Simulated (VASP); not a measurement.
# SnAs (Fm-3m) in VASP: single point with PBEsol

Aim: the single point of SnAs with PBEsol.

Everything below comes from runs of VASP 6.6.1. Logs are shortened: lines on timing, memory, paths and dates and some standing lists are left out, and cuts for length are marked.

### 1 The cell of the first run

The structure is cubic, space group Fm-3m (No. 225). The conventional cell has a = 5.681 Å, b = 5.681 Å, c = 5.681 Å, α = 90.00°, β = 90.00°, γ = 90.00°. Sn (site symmetry m-3m) has 6 As at 2.84 Å within 3.7 Å. As (site symmetry m-3m) has 6 Sn at 2.84 Å within 3.7 Å.

### 2 Single point, PBEsol

Input file INCAR:

```
SYSTEM = SnAs
ALGO     = Normal         ! electronic algorithm
EDIFF    = 1E-6           ! SCF threshold, eV
ENCUT    = 500            ! plane-wave cutoff, eV
GGA      = PS             ! functional
GGA_COMPAT= .False.      
ISIF     = 2              ! what is computed and relaxed
ISMEAR   = 0              ! smearing method
LASPH    = .True.         ! aspherical terms in the spheres
LCHARG   = .False.        ! write CHGCAR
LREAL    = .False.        ! projectors in reciprocal space
LWAVE    = .False.        ! write WAVECAR
NBANDS   = 16             ! bands
NELM     = 120            ! most SCF steps
PREC     = Accurate       ! precision mode
SIGMA    = 0.1            ! smearing width, eV
```

Input file KPOINTS:

```
k-points
0
Gamma
  12 12 12
  0 0 0
```

Input file POSCAR:

```
SnAs
1.0
    0.0000000000      2.8405000000      2.8405000000
    2.8405000000      0.0000000000      2.8405000000
    2.8405000000      2.8405000000      0.0000000000
Sn As
1 1
Direct
    0.0000000000      0.0000000000      0.0000000000
    0.5000000000      0.5000000000      0.5000000000
```

Potentials or basis: VASP PAW PBE potentials, release 64 (Sn_d, As).

Run with:

```
$ cat potpaw_PBE.64/Sn_d/POTCAR potpaw_PBE.64/As/POTCAR > POTCAR
$ mpirun -np 1 vasp_std > vasp.out
```

OUTCAR:

```text
SYSTEM = SnAs
   EDIFF = 1E-6
   ENCUT = 500
   GGA = PS
   ISIF = 2
   ISMEAR = 0
   LASPH = .True.
   LREAL = .False.
   NELM = 120
   PREC = Accurate

 ion  position               nearest neighbor table
   1  0.000  0.000  0.000-   2 2.84   2 2.84   2 2.84   2 2.84   2 2.84   2 2.84
   2  0.500  0.500  0.500-   1 2.84   1 2.84   1 2.84   1 2.84   1 2.84   1 2.84

  LATTYP: Found a face centered cubic cell.
 ALAT       =     5.6810000000

  Lattice vectors:

 A1 = (   0.0000000000,   2.8405000000,   2.8405000000)
 A2 = (   2.8405000000,   0.0000000000,   2.8405000000)
 A3 = (   2.8405000000,   2.8405000000,   0.0000000000)

Analysis of symmetry for initial positions (statically):
=====================================================================
 Subroutine PRICEL returns:
 Original cell was already a primitive cell.

 Routine SETGRP: Setting up the symmetry group for a
 face centered cubic supercell.

 Subroutine GETGRP returns: Found 48 space group operations
 (whereof 48 operations were pure point group operations)
 out of a pool of 48 trial point group operations.

The static configuration has the point symmetry O_h .

Analysis of symmetry for dynamics (positions and initial velocities):
=====================================================================
 Subroutine PRICEL returns:
 Original cell was already a primitive cell.

 Routine SETGRP: Setting up the symmetry group for a
 face centered cubic supercell.

 Subroutine GETGRP returns: Found 48 space group operations
 (whereof 48 operations were pure point group operations)
 out of a pool of 48 trial point group operations.

The dynamic configuration has the point symmetry O_h .

 Subroutine INISYM returns: Found 48 space group operations
 (whereof 48 operations are pure point group operations),
 and found     1 'primitive' translations

----------------------------------------------------------------------------------------

                                     Primitive cell

  volume of cell :      45.8368

  direct lattice vectors                    reciprocal lattice vectors
     0.000000000  2.840500000  2.840500000    -0.176025348  0.176025348  0.176025348
     2.840500000  0.000000000  2.840500000     0.176025348 -0.176025348  0.176025348
     2.840500000  2.840500000  0.000000000     0.176025348  0.176025348 -0.176025348

  length of vectors
[... 80 lines left out ...]
   ENCUT  =  500.0 eV  36.75 Ry    6.06 a.u.   7.32  7.32  7.32*2*pi/ulx,y,z
   NELM   =    120;   NELMIN=  2; NELMDL= -5     # of ELM steps
   EDIFF  = 0.1E-05   stopping-criterion for ELM
   LREAL  =      F    real-space projection
   EDIFFG = 0.1E-04   stopping-criterion for IOM
   NSW    =      0    number of steps for IOM
   IBRION =     -1    ionic relax: 0-MD 1-quasi-New 2-CG
   NFREE  =      0    steps in history (QN), initial steepest desc. (CG)
   ISIF   =      2    stress and relaxation
   ISYM   =      2    0-nonsym 1-usesym 2-fastsym
   POTIM  = 0.5000    time-step for ionic-motion
   TEBEG  =    0.0;   TEEND  =   0.0 temperature during run
   PSTRESS=    0.0 pullay stress
   NELECT =      19.0000    total number of electrons
   NUPDOWN=      -1.0000    fix difference up-down
   EMIN   =  10.00;   EMAX   =-10.00  energy-range for DOS
   EFERMI =   0.00;   METHOD = LEGACY
   ISMEAR =     0;   SIGMA  =   0.10  broadening in eV -4-tet -1-fermi 0-gaus
   EFERMI_NEDOS =   21; number of points for ismear=-14 and -15
   IALGO  =     38    algorithm
   IMIX   =      4    mixing-type and parameters
     AMIX     =   0.40;   BMIX     =  1.00
     AMIX_MAG =   1.60;   BMIX_MAG =  1.00
  volume/ion in A,a.u.               =      22.92       154.66
  Fermi-wavevector in a.u.,A,eV,Ry     =   1.220641  2.306677 20.272193  1.489964
  Thomas-Fermi vector in A             =   2.355851
   LORBIT       =      0    0 simple, 1 ext, 2 COOP (PROOUT), +10 PAW based schemes
   GGA     = PS    functional components
   LHFCALC =     F    Hartree Fock is set to
   AEXX    =    0.0000 exact exchange contribution
   IVDW    =     0    specifies the selected vdW correction
   LEPSILON=     F    determine dielectric tensor
   LRPA    =     F    only Hartree local field effects (RPA)
 non-spin polarized calculation
 Gauss-broadening in eV      SIGMA  =   0.10
  energy-cutoff  :      500.00
  volume of cell :       45.84
 maximum number of plane-waves:      1211
 NGX is ok and might be reduce to    30
   NGX = 15   NGY = 15   NGZ = 15

 number of electron      18.9999997 magnetization

 Free energy of the ion-electron system (eV)
  ---------------------------------------------------
  ext. energy  EPLUGINS =         0.00000000
  ---------------------------------------------------
  free energy    TOTEN  =        -9.54793925 eV

  energy without entropy =       -9.54604308  energy(sigma->0) =       -9.54699116

 E-fermi :   7.2339     XC(G=0): -10.5660

 val. band max:        7.1926737034   @ k =  -0.4167   0.2500   0.0833
 cond. band min:       7.3227134117   @ k =   0.2500   0.1667   0.0000
 fundamental gap:      0.1300397083
 Fermi energy:         7.2338797465

 k-point     1 :       0.0000    0.0000    0.0000
  band No.  band energies     occupation
      1     -14.2886      2.00000
      2     -14.2886      2.00000
      3     -14.2764      2.00000
      4     -14.2764      2.00000
      5     -14.2764      2.00000
      6      -6.1824      2.00000
[... 433 lines left out ...]
      3     -14.2692      2.00000
      4     -14.2560      2.00000
      5     -14.2513      2.00000
      6      -3.8303      2.00000
[... 8 lines left out ...]
     15      16.6492      0.00000
     16      16.9395      0.00000

 [... further k-points ...]

------------------------ aborting loop because EDIFF is reached ----------------------------------------

  FORCE on cell =-STRESS in cart. coord.  units (eV):
  Direction    XX          YY          ZZ          XY          YZ          ZX
  --------------------------------------------------------------------------------------
  -------------------------------------------------------------------------------------
  Total        0.3852666      0.3852666      0.3852666      0.0000000      0.0000000      0.0000000
  in kB       13.4665878     13.4665878     13.4665878      0.0000000      0.0000000      0.0000000
  external PRESSURE =      13.4665878 kB  Pullay stress =       0.0000000 kB

 VOLUME and BASIS-vectors are now :
 -----------------------------------------------------------------------------
  energy-cutoff  :      500.00
  volume of cell :       45.84
      direct lattice vectors                 reciprocal lattice vectors
     0.000000000  2.840500000  2.840500000    -0.176025348  0.176025348  0.176025348
     2.840500000  0.000000000  2.840500000     0.176025348 -0.176025348  0.176025348
     2.840500000  2.840500000  0.000000000     0.176025348  0.176025348 -0.176025348

 POSITION                                       TOTAL-FORCE (eV/Angst)
 -----------------------------------------------------------------------------------
      0.00000      0.00000      0.00000        -0.000000      0.000000      0.000000
      2.84050      2.84050      2.84050         0.000000     -0.000000     -0.000000
 -----------------------------------------------------------------------------------
    total drift:                               -0.000000      0.000000      0.000000

  FREE ENERGIE OF THE ION-ELECTRON SYSTEM (eV)
  ---------------------------------------------------
  free  energy   TOTEN  =        -9.5479392489 eV

  energy  without entropy=       -9.5460430805  energy(sigma->0) =       -9.54699116
```

stdout:

```text
POSCAR found type information on POSCAR SnAs
 POSCAR found :  2 types and       2 ions
 scaLAPACK will be used
 -----------------------------------------------------------------------------
|                                                                             |
|                                                                             |
|     You enforced a specific xc type in the INCAR file but a different       |
|     I HOPE YOU KNOW WHAT YOU ARE DOING!                                     |
|                                                                             |
 -----------------------------------------------------------------------------

 LDA part: xc-table for (Slater+PW92), standard interpolation
 POSCAR, INCAR and KPOINTS ok, starting setup
 FFT: planning ... GRIDC
 FFT: planning ... GRID_SOFT
 FFT: planning ... GRID
 WAVECAR not read
 entering main loop
```

It took 74 s on 1 thread of Intel Xeon (Emerald Rapids), shared host; peak memory 0.2 GiB.

What came out:

| Quantity | Value |
| --- | --- |
| Free energy | -9.5479 eV |
| Pressure | 1.3 GPa |
| Band gap on the k mesh | zero (an odd number of electrons rules out a gap without spin polarisation) |

Levels at points of the mesh, in eV from the Fermi level:
```csv
k point,band 6,band 7,band 8,band 9,band 10,band 11,band 12,band 13,band 14,band 15
"(0.00, 0.00, 0.00)",-13.42,-2.57,-1.17,-1.17,-1.17,5.52,5.52,5.52,5.94,5.94
"(0.50, 0.00, 0.00)",-11.25,-8.68,-0.68,-0.68,0.81,1.30,1.30,2.43,9.85,10.96
"(0.50, 0.50, 0.00)",-10.66,-6.05,-5.59,-3.45,-3.45,2.57,7.65,7.65,9.20,11.74
```

Caveat: the PAW data sets were made with another functional, which shifts forces and pressure a little; spin-orbit coupling is left out, which moves the levels of the heavy elements; an odd number of electrons without spin polarisation forces a metal; a magnetic or distorted state may lie lower.

The gap in the log of VASP goes by the Fermi energy; the results here count the filled bands.